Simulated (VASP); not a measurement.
# K2BrCl (R-3m) in VASP: a series of runs

The runs below take K2BrCl through single point, with PBEsol.

All numbers are computed with VASP 6.6.1; they aren't measurements. Logs are shortened: lines on timing, memory, paths and dates and some standing lists are left out, and cuts for length are marked.

### Step 1. The cell of the first run

Symmetry: R-3m, No. 166, trigonal system. The conventional cell has a = 4.488 Å, b = 4.488 Å, c = 23.140 Å, α = 90.00°, β = 90.00°, γ = 120.00°. Within 4.2 Å of K (site symmetry 3m) lie 3 Cl at 3.18 Å and 3 Br at 3.28 Å. Within 4.3 Å of Br (site symmetry -3m) lie 6 K at 3.28 Å. Within 4.2 Å of Cl (site symmetry -3m) lie 6 K at 3.18 Å.

### Step 2. Single point, PBEsol

INCAR reads:

```
  PREC = Accurate
  ENCUT = 520
  EDIFF = 1E-6
  ISMEAR = 0
  SIGMA = 0.05
  LREAL = False
  LASPH = True
  NELM = 60
  ALGO = Normal
  ISIF = 2
  LWAVE = False
  LCHARG = True
  GGA = PS
  LELF = True
  LVHAR = True
  NBANDS = 24
```

KPOINTS reads:

```
regular mesh
0
Gamma
  6 6 6
```

POSCAR reads:

```
K2BrCl
1.0
    2.2438425489      1.2954830996      7.7132865840
   -2.2438425489      1.2954830996      7.7132865840
    0.0000000000     -2.5909661993      7.7132865840
K Br Cl
2 1 1
Direct
    0.7461906900      0.7461906900      0.7461906900
    0.2538093100      0.2538093100      0.2538093100
    0.5000000000      0.5000000000      0.5000000000
    0.0000000000      0.0000000000      0.0000000000
```

Potentials or basis: VASP PAW PBE potentials, release 64 (K_sv, Br, Cl).

Command:

```
$ cat potpaw_PBE.64/K_sv/POTCAR potpaw_PBE.64/Br/POTCAR potpaw_PBE.64/Cl/POTCAR > POTCAR
$ mpirun -np 1 vasp_std > vasp.out
```

OUTCAR:

```text
PREC = Accurate
   ENCUT = 520
   EDIFF = 1E-6
   ISMEAR = 0
   LREAL = False
   LASPH = True
   NELM = 60
   ISIF = 2
   GGA = PS

 ion  position               nearest neighbor table
   1  0.746  0.746  0.746-   4 3.18   4 3.18   4 3.18   3 3.28   3 3.28   3 3.28
   2  0.254  0.254  0.254-   4 3.18   4 3.18   4 3.18   3 3.28   3 3.28   3 3.28
   3  0.500  0.500  0.500-   2 3.28   2 3.28   1 3.28   1 3.28   2 3.28   1 3.28
   4  0.000  0.000  0.000-   1 3.18   1 3.18   2 3.18   2 3.18   1 3.18   2 3.18

  LATTYP: Found a trigonal (rhomboedric) cell.
 ALAT       =     8.1368234448
 COS(alpha) =     0.8479084911

  Lattice vectors:

 A1 = (   2.2438425489,   1.2954830996,   7.7132865840)
 A2 = (  -2.2438425489,   1.2954830996,   7.7132865840)
 A3 = (   0.0000000000,  -2.5909661993,   7.7132865840)

Analysis of symmetry for initial positions (statically):
=====================================================================
 Subroutine PRICEL returns:
 Original cell was already a primitive cell.

 Routine SETGRP: Setting up the symmetry group for a
 trigonal (rhombohedral) supercell.

 Subroutine GETGRP returns: Found 12 space group operations
 (whereof 12 operations were pure point group operations)
 out of a pool of 12 trial point group operations.

The static configuration has the point symmetry D_3d.

Analysis of symmetry for dynamics (positions and initial velocities):
=====================================================================
 Subroutine PRICEL returns:
 Original cell was already a primitive cell.

 Routine SETGRP: Setting up the symmetry group for a
 trigonal (rhombohedral) supercell.

 Subroutine GETGRP returns: Found 12 space group operations
 (whereof 12 operations were pure point group operations)
 out of a pool of 12 trial point group operations.

The dynamic configuration has the point symmetry D_3d.

 Subroutine INISYM returns: Found 12 space group operations
 (whereof 12 operations are pure point group operations),
 and found     1 'primitive' translations

----------------------------------------------------------------------------------------

                                     Primitive cell

  volume of cell :     134.5287

  direct lattice vectors                    reciprocal lattice vectors
     2.243842549  1.295483100  7.713286584     0.222832034  0.128652135  0.043215474
    -2.243842549  1.295483100  7.713286584    -0.222832034  0.128652135  0.043215474
     0.000000000 -2.590966199  7.713286584     0.000000000 -0.257304270  0.043215474

  length of vectors
     8.136823445  8.136823445  8.136823445     0.260908153  0.260908153  0.260908153

  position of ions in fractional coordinates (direct lattice)
     0.746190690  0.746190690  0.746190690
     0.253809310  0.253809310  0.253809310
     0.500000000  0.500000000  0.500000000
     0.000000000  0.000000000  0.000000000

  ion indices of the primitive-cell ions
   primitive index   ion index
                 1           1
                 2           2
                 3           3
                 4           4

----------------------------------------------------------------------------------------

 KPOINTS: regular mesh

Automatic generation of k-mesh.
 Grid dimensions read from file:
 generate k-points for:    6    6    6

 Generating k-lattice:

  Cartesian coordinates                     Fractional coordinates (reciprocal lattice)
     0.037138672  0.021442023  0.007202579     0.166666667  0.000000000  0.000000000
    -0.037138672  0.021442023  0.007202579     0.000000000  0.166666667  0.000000000
     0.000000000 -0.042884045  0.007202579     0.000000000  0.000000000  0.166666667

  Length of vectors
     0.043484692  0.043484692  0.043484692

  Shift w.r.t. Gamma in fractional coordinates (k-lattice)
     0.000000000  0.000000000  0.000000000

 Subroutine IBZKPT returns following result:
 ===========================================

 Found     32 irreducible k-points:

 Following reciprocal coordinates:
            Coordinates               Weight
  0.000000  0.000000  0.000000      1.000000
  0.166667 -0.000000  0.000000      6.000000
  0.333333  0.000000 -0.000000      6.000000
  0.500000 -0.000000  0.000000      3.000000
  0.166667  0.166667  0.000000      6.000000
  0.333333  0.166667 -0.000000     12.000000
[... 16 lines left out ...]
  0.500000  0.500000  0.166667      6.000000
 -0.333333  0.500000  0.166667     12.000000
 [... further k-points ...]
   k-points           NKPTS =     32   k-points in BZ     NKDIM =     32   number of bands    NBANDS=     24
   number of dos      NEDOS =    301   number of ions     NIONS =      4
   total plane-waves  NPLWV = 262144
   dimension x,y,z NGX =    64 NGY =   64 NGZ =   64
   dimension x,y,z NGXF=   128 NGYF=  128 NGZF=  128
   ions per type =               2   1   1
   NGX,Y,Z   is equivalent  to a cutoff of  13.08, 13.08, 13.08 a.u.
   NGXF,Y,Z  is equivalent  to a cutoff of  26.15, 26.15, 26.15 a.u.
 SYSTEM =  unknown system
   PREC   = accura    normal or accurate (medium, high low for compatibility)
   ISTART =      0    job   : 0-new  1-cont  2-samecut
   ICHARG =      2    charge: 1-file 2-atom 10-const
   ISPIN  =      1    spin polarized calculation?
   LNONCOLLINEAR =      F non collinear calculations
   LSORBIT =      F    spin-orbit coupling
   LASPH  =      T    aspherical Exc in radial PAW
   ENCUT  =  520.0 eV  38.22 Ry    6.18 a.u.  15.13 15.13 15.13*2*pi/ulx,y,z
   NELM   =     60;   NELMIN=  2; NELMDL= -5     # of ELM steps
   EDIFF  = 0.1E-05   stopping-criterion for ELM
   LREAL  =      F    real-space projection
   EDIFFG = 0.1E-04   stopping-criterion for IOM
   NSW    =      0    number of steps for IOM
   IBRION =     -1    ionic relax: 0-MD 1-quasi-New 2-CG
   NFREE  =      0    steps in history (QN), initial steepest desc. (CG)
   ISIF   =      2    stress and relaxation
   ISYM   =      2    0-nonsym 1-usesym 2-fastsym
   POTIM  = 0.5000    time-step for ionic-motion
   TEBEG  =    0.0;   TEEND  =   0.0 temperature during run
   PSTRESS=    0.0 pullay stress
   NELECT =      32.0000    total number of electrons
   NUPDOWN=      -1.0000    fix difference up-down
   EMIN   =  10.00;   EMAX   =-10.00  energy-range for DOS
   EFERMI =   0.00;   METHOD = LEGACY
   ISMEAR =     0;   SIGMA  =   0.05  broadening in eV -4-tet -1-fermi 0-gaus
   EFERMI_NEDOS =   21; number of points for ismear=-14 and -15
   IALGO  =     38    algorithm
   IMIX   =      4    mixing-type and parameters
     AMIX     =   0.40;   BMIX     =  1.00
     AMIX_MAG =   1.60;   BMIX_MAG =  1.00
  volume/ion in A,a.u.               =      33.63       226.96
  Fermi-wavevector in a.u.,A,eV,Ry     =   1.014347  1.916838 13.999032  1.028900
  Thomas-Fermi vector in A             =   2.147569
   LORBIT       =      0    0 simple, 1 ext, 2 COOP (PROOUT), +10 PAW based schemes
   GGA     = PS    functional components
   LHFCALC =     F    Hartree Fock is set to
   AEXX    =    0.0000 exact exchange contribution
   IVDW    =     0    specifies the selected vdW correction
   LEPSILON=     F    determine dielectric tensor
   LRPA    =     F    only Hartree local field effects (RPA)
 non-spin polarized calculation
 Gauss-broadening in eV      SIGMA  =   0.05
  energy-cutoff  :      520.00
  volume of cell :      134.53
 maximum number of plane-waves:      3665
 NGX is ok and might be reduce to    64
   NGX = 31   NGY = 31   NGZ = 31

 number of electron      32.0000000 magnetization

 Free energy of the ion-electron system (eV)
  ---------------------------------------------------
  ext. energy  EPLUGINS =         0.00000000
  ---------------------------------------------------
  free energy    TOTEN  =       -13.45893707 eV

  energy without entropy =      -13.45893707  energy(sigma->0) =      -13.45893707

 E-fermi :  -1.2926     XC(G=0):  -7.6164

 val. band max:       -1.6133347097   @ k =   0.0000   0.0000   0.0000
 cond. band min:       2.7330753472   @ k =   0.0000   0.0000   0.0000
 fundamental gap:      4.3464100568
 Fermi energy:        -1.2925600475

 k-point     1 :       0.0000    0.0000    0.0000
  band No.  band energies     occupation
      1     -29.2418      2.00000
      2     -29.2349      2.00000
      3     -14.3279      2.00000
      4     -14.0093      2.00000
      5     -12.7820      2.00000
      6     -12.7820      2.00000
[... 16 lines left out ...]
     23       6.8977      0.00000
     24       6.8977      0.00000

 k-point     2 :       0.1667   -0.0000    0.0000
  band No.  band energies     occupation
      1     -29.2397      2.00000
      2     -29.2338      2.00000
      3     -14.2994      2.00000
      4     -14.0175      2.00000
      5     -12.8133      2.00000
      6     -12.7891      2.00000
[... 16 lines left out ...]
     23       7.1039      0.00000
     24       7.3156      0.00000

 k-point     3 :       0.3333    0.0000   -0.0000
  band No.  band energies     occupation
      1     -29.2354      2.00000
      2     -29.2320      2.00000
      3     -14.2715      2.00000
      4     -13.9869      2.00000
      5     -12.8616      2.00000
      6     -12.8028      2.00000
[... 16 lines left out ...]
     23       7.4606      0.00000
     24       7.5415      0.00000

 k-point     4 :       0.5000   -0.0000    0.0000
  band No.  band energies     occupation
      1     -29.2325      2.00000
      2     -29.2318      2.00000
      3     -14.2615      2.00000
      4     -13.9675      2.00000
      5     -12.8327      2.00000
      6     -12.8116      2.00000
[... 16 lines left out ...]
     23       7.9563      0.00000
     24       8.0363      0.00000

 k-point     5 :       0.1667    0.1667    0.0000
  band No.  band energies     occupation
      1     -29.2396      2.00000
      2     -29.2339      2.00000
      3     -14.2975      2.00000
      4     -14.0212      2.00000
      5     -12.8081      2.00000
      6     -12.7920      2.00000
[... 16 lines left out ...]
     23       7.2231      0.00000
     24       7.2733      0.00000

 k-point     6 :       0.3333    0.1667   -0.0000
  band No.  band energies     occupation
      1     -29.2364      2.00000
      2     -29.2325      2.00000
      3     -14.2765      2.00000
      4     -13.9973      2.00000
      5     -12.8421      2.00000
      6     -12.8153      2.00000
[... 16 lines left out ...]
     23       7.3290      0.00000
     24       7.6209      0.00000
[... 379 lines left out ...]
 k-point    21 :      -0.3333    0.3333    0.1667
  band No.  band energies     occupation
      1     -29.2325      2.00000
      2     -29.2318      2.00000
      3     -14.2636      2.00000
      4     -13.9620      2.00000
      5     -12.8380      2.00000
      6     -12.8194      2.00000
[... 16 lines left out ...]
     23       7.7659      0.00000
     24       8.1628      0.00000

 k-point    22 :      -0.1667    0.3333    0.1667
  band No.  band energies     occupation
      1     -29.2332      2.00000
      2     -29.2311      2.00000
      3     -14.2718      2.00000
      4     -13.9455      2.00000
      5     -12.8790      2.00000
      6     -12.8375      2.00000
[... 16 lines left out ...]
     23       7.5985      0.00000
     24       7.7498      0.00000

 k-point    23 :       0.5000    0.5000    0.1667
  band No.  band energies     occupation
      1     -29.2348      2.00000
      2     -29.2326      2.00000
      3     -14.2862      2.00000
      4     -13.9663      2.00000
      5     -12.8384      2.00000
      6     -12.8126      2.00000
[... 16 lines left out ...]
     23       7.7397      0.00000
     24       7.7880      0.00000

 k-point    24 :      -0.3333    0.5000    0.1667
  band No.  band energies     occupation
      1     -29.2328      2.00000
      2     -29.2316      2.00000
      3     -14.2712      2.00000
      4     -13.9501      2.00000
      5     -12.8575      2.00000
      6     -12.8128      2.00000
[... 16 lines left out ...]
     23       7.9379      0.00000
     24       8.1171      0.00000

 [... further k-points ...]
[... 5 lines left out ...]
  --------------------------------------------------------------------------------------
  -------------------------------------------------------------------------------------
  Total       -0.1750211     -0.1750211     -0.7043044      0.0000000      0.0000000      0.0000000
  in kB       -2.0844241     -2.0844241     -8.3879557      0.0000000      0.0000000      0.0000000
  external PRESSURE =      -4.1856013 kB  Pullay stress =       0.0000000 kB

 VOLUME and BASIS-vectors are now :
 -----------------------------------------------------------------------------
  energy-cutoff  :      520.00
  volume of cell :      134.53
      direct lattice vectors                 reciprocal lattice vectors
     2.243842549  1.295483100  7.713286584     0.222832034  0.128652135  0.043215474
    -2.243842549  1.295483100  7.713286584    -0.222832034  0.128652135  0.043215474
     0.000000000 -2.590966199  7.713286584     0.000000000 -0.257304270  0.043215474

 POSITION                                       TOTAL-FORCE (eV/Angst)
 -----------------------------------------------------------------------------------
      0.00000     -0.00000     17.26675        -0.000000     -0.000000      0.002153
      0.00000     -0.00000      5.87311        -0.000000      0.000000     -0.002153
      0.00000     -0.00000     11.56993         0.000000     -0.000000     -0.000000
      0.00000      0.00000      0.00000        -0.000000     -0.000000     -0.000000
 -----------------------------------------------------------------------------------
    total drift:                                0.000000      0.000000      0.000000

  FREE ENERGIE OF THE ION-ELECTRON SYSTEM (eV)
  ---------------------------------------------------
  free  energy   TOTEN  =       -13.4589370686 eV

  energy  without entropy=      -13.4589370686  energy(sigma->0) =      -13.45893707
```

It took 3.5 min on 1 thread of Intel Xeon 6975P-C (Granite Rapids), shared host; peak memory 0.61 GiB.

Results:

| Item | Value |
| --- | --- |
| Free energy | -13.4589 eV |
| Pressure | -0.4 GPa |
| Band gap on the k mesh | 4.35 eV |

Forces in eV/Å, atoms in the order of the input:
```
K    0.000  0.000  0.002
K    0.000  0.000 -0.002
Br   0.000  0.000  0.000
Cl   0.000  0.000  0.000
```

Levels at points of the mesh, in eV from the valence-band top:
```
           k point  band 13  band 14  band 15  band 16  band 17  band 18  band 19  band 20
(0.00, 0.00, 0.00)    -0.72    -0.32     0.00     0.00     4.35     6.63     7.42     7.77
(0.50, 0.00, 0.00)    -0.93    -0.81    -0.53    -0.23     6.54     6.62     7.24     7.68
(0.50, 0.50, 0.00)    -0.81    -0.71    -0.45    -0.23     5.80     6.63     7.34     7.99
(0.50, 0.50, 0.50)    -0.70    -0.70    -0.04    -0.04     5.54     5.62     7.10     7.54
```

Caveat: the PAW data sets were made with another functional, which shifts forces and pressure a little.

[end of part 1 of 2]
